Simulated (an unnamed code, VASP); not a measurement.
# C (Diamond): VASP beside the unnamed code, part 2 of 2

Aim: how closely do two programs agree when they are given the same cell, functional and k mesh? The structure shown comes from an earlier run, which isn't shown and may have moved the atoms alone. Other levels of theory on this material are compared in a session of their own.

VASP 6.6.1 and the unnamed code.

So far: Starting point; the unnamed code: elastic constants, PBEsol.

### 3. VASP: elastic constants, PBEsol

Level of this step: PBEsol; plane waves and PAW (C) (VASP).

The same cell, functional, mesh and smearing now go to VASP, with its own data sets.

Lines of VASP's logs that name or quote its potential files are left out.

Contents of INCAR:

```
SYSTEM = C
PREC = Accurate
ENCUT = 600
EDIFF = 1E-08
NELM = 120
ISMEAR = 0
SIGMA = 0.02
LREAL = .FALSE.
ALGO = Normal
GGA = PS
NBANDS = 10
LORBIT = 11
LWAVE = .FALSE.
LCHARG = .FALSE.
ISIF = 3
IBRION = 6
NFREE = 2
POTIM = 0.015
NSW = 1
LASPH = .TRUE.
GGA_COMPAT = .FALSE.
EFERMI = MIDGAP
```

Contents of POSCAR:

```
C
1.0
    0.0000000000      1.7769014950      1.7769014950
    1.7769014950      0.0000000000      1.7769014950
    1.7769014950      1.7769014950      0.0000000000
C
2
Direct
    0.0000000000      0.0000000000      0.0000000000
    0.2500000000      0.2500000000      0.2500000000
```

Contents of KPOINTS:

```
Automatic mesh
0
Gamma
10 10 10
0 0 0
```

Potentials, in the order of the species: C (PBE family, release 64).

Launch:

```bash
$ mpirun -np 1 vasp_std
```

Numbers of over 12 decimals in the logs are rounded to 6 here.

The program printed:

```text
[banner, memory and clock lines left out]
running    1 mpi-ranks, on    1 nodes
 distrk:  each k-point on    1 cores,    1 groups
 distr:  one band on    1 cores,    1 groups

 POSCAR found type information on POSCAR C
 POSCAR found :  1 types and       2 ions
|                                                                             |
|               ----> ADVICE to this user running VASP <----                  |
|                                                                             |
|     You enforced a specific xc type in the INCAR file but a different       |
|     [... a line on the potential file left out ...]
|     I HOPE YOU KNOW WHAT YOU ARE DOING!                                     |
|                                                                             |

 LDA part: xc-table for (Slater+PW92), standard interpolation
 POSCAR, INCAR and KPOINTS ok, starting setup
 FFT: planning ... GRIDC
 FFT: planning ... GRID_SOFT
 FFT: planning ... GRID
 WAVECAR not read
 entering main loop
       N       E                     dE             d eps       ncg     rms          rms(c)
DAV:   1     0.184927203958E+01    0.18493E+01   -0.54398E+03   940   0.896E+02
DAV:   2    -0.194950281338E+02   -0.21344E+02   -0.19749E+02  1246   0.134E+02
DAV:   3    -0.199369051541E+02   -0.44188E+00   -0.44107E+00  1134   0.157E+01
DAV:   4    -0.199376251256E+02   -0.71997E-03   -0.71995E-03  1010   0.782E-01
DAV:   5    -0.199376261379E+02   -0.10123E-05   -0.10123E-05  1064   0.280E-02    0.564E+00
DAV:   6    -0.194303187626E+02    0.50731E+00   -0.27912E-01   976   0.390E+00    0.332E+00
DAV:   7    -0.192536271607E+02    0.17669E+00   -0.33083E-01  1006   0.429E+00    0.698E-01
DAV:   8    -0.192541291749E+02   -0.50201E-03   -0.68398E-03  1000   0.710E-01    0.287E-02
DAV:   9    -0.192541445703E+02   -0.15395E-04   -0.15584E-05  1162   0.383E-02    0.206E-02
DAV:  10    -0.192541522812E+02   -0.77109E-05   -0.33816E-06   988   0.178E-02    0.416E-03
DAV:  11    -0.192541521431E+02    0.13808E-06   -0.68997E-08  1188   0.248E-03    0.488E-04
DAV:  12    -0.192541521271E+02    0.15983E-07   -0.26234E-09   642   0.562E-04    0.870E-05
DAV:  13    -0.192541521283E+02   -0.11454E-08   -0.22584E-10   498   0.133E-04
   1 F= -.19254152E+02 E0= -.19254152E+02  d E =0.000000E+00
[... from here on, the cycles between the ionic steps are left out ...]
   2 F= -.19246292E+02 E0= -.19246292E+02  d E =0.000000E+00
   3 F= -.19245146E+02 E0= -.19245146E+02  d E =0.000000E+00
   6 F= -.19246292E+02 E0= -.19246292E+02  d E =0.000000E+00
   7 F= -.19245146E+02 E0= -.19245146E+02  d E =0.000000E+00
   8 F= -.19249570E+02 E0= -.19249570E+02  d E =0.000000E+00
   9 F= -.19249570E+02 E0= -.19249570E+02  d E =0.000000E+00
  10 F= -.19249570E+02 E0= -.19249570E+02  d E =0.000000E+00
  11 F= -.19249570E+02 E0= -.19249570E+02  d E =0.000000E+00
  12 F= -.19249570E+02 E0= -.19249570E+02  d E =0.000000E+00
  13 F= -.19249570E+02 E0= -.19249570E+02  d E =0.000000E+00
  14 F= -.19249888E+02 E0= -.19249888E+02  d E =0.000000E+00
 Finite differences progress:
  Degree of freedom:   7/  7
  Displacement:        1/  2
  Total:              13/ 14
 bond charge predicted
       N       E                     dE             d eps       ncg     rms          rms(c)
DAV:   1    -0.192505745209E+02   -0.68656E-03   -0.13008E+00  3434   0.869E+00    0.251E-01
DAV:   2    -0.192503285114E+02    0.24601E-03   -0.68138E-03  3866   0.772E-01    0.147E-01
DAV:   3    -0.192498945811E+02    0.43393E-03   -0.10512E-03  3766   0.251E-01    0.160E-02
DAV:   4    -0.192498909625E+02    0.36186E-05   -0.43075E-05  3816   0.622E-02    0.946E-03
DAV:   5    -0.192498879426E+02    0.30199E-05   -0.76199E-06  3722   0.200E-02    0.805E-04
DAV:   6    -0.192498879705E+02   -0.27950E-07   -0.35312E-07  3842   0.529E-03    0.413E-04
DAV:   7    -0.192498879677E+02    0.28650E-08   -0.69521E-09  2362   0.640E-04
  15 F= -.19249888E+02 E0= -.19249888E+02  d E =0.000000E+00
 Finite differences progress:
  Degree of freedom:   7/  7
  Displacement:        2/  2
  Total:              14/ 14
```

OUTCAR, selected parts (step 3):

```text
ion  position               nearest neighbor table
   1  0.000  0.000  0.000-   2 1.54   2 1.54   2 1.54   2 1.54
   2  0.250  0.250  0.250-   1 1.54   1 1.54   1 1.54   1 1.54

  LATTYP: Found a face centered cubic cell.
 ALAT       =     3.5538029900

 Subroutine GETGRP returns: Found 48 space group operations
 (whereof 24 operations were pure point group operations)

The static configuration has the point symmetry T_d .
 The point group associated with its full space group is O_h .

 Found     47 irreducible k-points:

   k-points           NKPTS =     47   k-points in BZ     NKDIM =     47   number of bands    NBANDS=     10

   dimension x,y,z NGX =    20 NGY =   20 NGZ =   20
   dimension x,y,z NGXF=    40 NGYF=   40 NGZF=   40

   ENCUT  =  600.0 eV  44.10 Ry    6.64 a.u.   5.02  5.02  5.02*2*pi/ulx,y,z

   NELECT =       8.0000    total number of electrons

 k-points in reciprocal lattice and weights: Automatic mesh
   0.00000000  0.00000000  0.00000000       0.001
   0.10000000  0.00000000  0.00000000       0.008
   0.20000000  0.00000000  0.00000000       0.008
   0.30000000  0.00000000  0.00000000       0.008
   0.40000000  0.00000000  0.00000000       0.008
   0.50000000  0.00000000  0.00000000       0.004
   0.10000000  0.10000000  0.00000000       0.006
   0.20000000  0.10000000  0.00000000       0.024
   0.30000000  0.10000000  0.00000000       0.024
[...]
-0.30000000  0.40000000  0.20000000       0.024
  -0.30000000  0.50000000  0.20000000       0.012

 average (electrostatic) potential at core
       1 -45.3296       2 -45.3296

 E-fermi :  12.0100

 k-point     1 :       0.0000    0.0000    0.0000
  band No.  band energies     occupation
      1     -11.8024      2.00000
      2       9.6341      2.00000
      3       9.8695      2.00000
      4      10.0984      2.00000
      5      15.2331      0.00000
      6      15.4316      0.00000
      7      15.6412      0.00000
      8      23.4827      0.00000
      9      28.9639      0.00000
    ...

 k-point     2 :       0.1000    0.0000    0.0000
  band No.  band energies     occupation
      1     -11.5229      2.00000
      2       8.2596      2.00000
      3       9.2056      2.00000
      4       9.4997      2.00000
      5      15.9172      0.00000
      6      16.2169      0.00000
      7      16.3490      0.00000
      8      23.6842      0.00000
      9      29.4281      0.00000
    ...

 k-point     3 :       0.2000    0.0000    0.0000
  band No.  band energies     occupation
      1     -10.6888      2.00000
      2       4.9813      2.00000
      3       8.3498      2.00000
      4       8.6114      2.00000
      5      17.0152      0.00000
      6      17.3426      0.00000
      7      17.6359      0.00000
      8      24.2347      0.00000
      9      30.2414      0.00000
    ...

  Total        0.0337965      0.0381820      0.0381820      0.0000000     -0.0608557      0.0000000
  in kB        4.8257210      5.4519217      5.4519217      0.0000000     -8.6894357      0.0000000
  external PRESSURE =       5.2431881 kB  Pullay stress =       0.0000000 kB

  energy-cutoff  :      600.00
  volume of cell :       11.22
      direct lattice vectors                 reciprocal lattice vectors
     0.000000000  1.776901495  1.776901495    -0.281388699  0.281388699  0.281388699
     1.776901495  0.000000000  1.776901495     0.281388699 -0.281388699  0.281388699
     1.776901495  1.776901495  0.000000000     0.281388699  0.281388699 -0.281388699

 POSITION                                       TOTAL-FORCE (eV/Angst)
 -----------------------------------------------------------------------------------
     -0.01500      0.00000      0.00000         0.568412      0.000000      0.000000
      0.88845      0.88845      0.88845        -0.568412     -0.000000     -0.000000
 -----------------------------------------------------------------------------------
    total drift:                                0.000006     -0.000000     -0.000000

  FREE ENERGIE OF THE ION-ELECTRON SYSTEM (eV)
  ---------------------------------------------------
  free  energy   TOTEN  =       -19.2498879677 eV

  energy  without entropy=      -19.2498879677  energy(sigma->0) =      -19.24988797

  SYMMETRIZED ELASTIC MODULI (kBar)
 Direction    XX          YY          ZZ          XY          YZ          ZX
 --------------------------------------------------------------------------------
 XX       10696.2608   1406.8301   1406.8301      0.0000     -0.0000     -0.0000
 YY        1406.8301  10696.2608   1406.8301     -0.0000     -0.0000      0.0000
 ZZ        1406.8301   1406.8301  10696.2608     -0.0000     -0.0000      0.0000
 XY           0.0000     -0.0000     -0.0000   5817.1915      0.0000      0.0000
 YZ          -0.0000     -0.0000     -0.0000      0.0000   5817.1915      0.0000
 ZX          -0.0000      0.0000      0.0000      0.0000      0.0000   5817.1915
 --------------------------------------------------------------------------------

 Eigenvectors and eigenvalues of the dynamical matrix
 ----------------------------------------------------

   1 f  =   39.270506 THz   246.743867 2PiTHz 1309.923084 cm-1   162.409690 meV
             X         Y         Z           dx          dy          dz
      0.000000  0.000000  0.000000     0.000000   -0.707107    0.000000
      0.888451  0.888451  0.888451     0.000000    0.707107    0.000000

   2 f  =   39.270506 THz   246.743867 2PiTHz 1309.923084 cm-1   162.409690 meV
             X         Y         Z           dx          dy          dz
      0.000000  0.000000  0.000000    -0.707107    0.000000    0.000000
      0.888451  0.888451  0.888451     0.707107    0.000000    0.000000

   3 f  =   39.270506 THz   246.743867 2PiTHz 1309.923084 cm-1   162.409690 meV
             X         Y         Z           dx          dy          dz
      0.000000  0.000000  0.000000     0.000000    0.000000   -0.707107
      0.888451  0.888451  0.888451     0.000000    0.000000    0.707107

   4 f  =    0.000000 THz     0.000000 2PiTHz    0.000000 cm-1     0.000000 meV
             X         Y         Z           dx          dy          dz
      0.000000  0.000000  0.000000     0.707107    0.000000    0.000000
      0.888451  0.888451  0.888451     0.707107    0.000000    0.000000

   5 f  =    0.000000 THz     0.000000 2PiTHz    0.000000 cm-1     0.000000 meV
             X         Y         Z           dx          dy          dz
      0.000000  0.000000  0.000000     0.000000    0.707107    0.000000
      0.888451  0.888451  0.888451     0.000000    0.707107    0.000000

   6 f  =    0.000000 THz     0.000000 2PiTHz    0.000000 cm-1     0.000000 meV
             X         Y         Z           dx          dy          dz
      0.000000  0.000000  0.000000     0.000000    0.000000    0.707107
      0.888451  0.888451  0.888451     0.000000    0.000000    0.707107

 ELASTIC MODULI CONTR FROM IONIC RELAXATION (kBar)
 Direction    XX          YY          ZZ          XY          YZ          ZX
 --------------------------------------------------------------------------------
 XX          -0.0000      0.0000      0.0000     -0.0000      0.0000      0.0000
 YY           0.0000     -0.0000      0.0000     -0.0000     -0.0000     -0.0000
 ZZ           0.0000      0.0000     -0.0000      0.0000     -0.0000      0.0000
 XY          -0.0000     -0.0000      0.0000    -62.0731      0.0000      0.0000
 YZ           0.0000     -0.0000     -0.0000      0.0000    -62.0731      0.0000
 ZX           0.0000     -0.0000      0.0000      0.0000      0.0000    -62.0731
 --------------------------------------------------------------------------------

 TOTAL ELASTIC MODULI (kBar)
 Direction    XX          YY          ZZ          XY          YZ          ZX
 --------------------------------------------------------------------------------
 XX       10696.2608   1406.8301   1406.8301      0.0000     -0.0000     -0.0000
 YY        1406.8301  10696.2608   1406.8301     -0.0000     -0.0000      0.0000
 ZZ        1406.8301   1406.8301  10696.2608     -0.0000     -0.0000      0.0000
 XY           0.0000     -0.0000     -0.0000   5755.1185      0.0000      0.0000
 YZ          -0.0000     -0.0000     -0.0000      0.0000   5755.1185      0.0000
 ZX          -0.0000      0.0000      0.0000      0.0000      0.0000   5755.1185
 --------------------------------------------------------------------------------

 total charge
# of ion       s       p       d       tot
------------------------------------------
    1        0.824   1.755   0.000   2.578
    2        0.824   1.755   0.000   2.578
--------------------------------------------------
tot          1.647   3.510   0.000   5.157

[... 3 further parts left out ...]
```

Levels, forces or a CONTCAR printed for this step are those of its last displaced cell, not of the structure at rest.

### 4. Differences

Known differences besides the potentials themselves: the cutoff is 420 eV in the unnamed code and 600 eV in VASP; the unnamed code makes its cores anew for this functional, VASP keeps those of its PBE data sets; VASP takes each elastic constant from one size of strain, the unnamed code from those that its log lists. Total energies have different zeros and are not compared.

Compared:

| quantity | unnamed code | VASP | difference |
| --- | --- | --- | --- |
| C11 (GPa) | 1068.5 | 1069.6 | -0.10 % |
| C22 (GPa) | 1068.5 | 1069.6 | -0.10 % |
| C33 (GPa) | 1068.5 | 1069.6 | -0.10 % |
| C12 (GPa) | 138.5 | 140.7 | -1.52 % |
| C13 (GPa) | 138.5 | 140.7 | -1.52 % |
| C23 (GPa) | 138.5 | 140.7 | -1.52 % |
| C44 (GPa) | 571.8 | 575.5 | -0.65 % |
| C55 (GPa) | 571.8 | 575.5 | -0.65 % |
| C66 (GPa) | 571.8 | 575.5 | -0.65 % |

### 5. What came out

| Quantity | Value |
| --- | --- |
| difference in C12 (elastic constants, PBEsol) | -1.5 % |

In words: The difference in C12 is -1.5 % (elastic constants, PBEsol), within the 5 % picked in this series as the mark of a large difference. 4 further pairs of this series are not shown here. How closely two codes agree says nothing of how well the functional describes the real material.

[Lines on the potential files, build, host, timing and source positions are cut from VASP's logs without a mark.]

[Logs are printed without paths, hosts, clocks, repeated set-up lines and the standing remarks that a program may print on its own settings, such as how far it seeks lower states.]

[Hosts, paths, dates, database ids (printed as entryN), source tags and the programs' standing remarks are cut or masked in the printed files.]

[VASP runs that did not converge can be left out without a line of their own.]
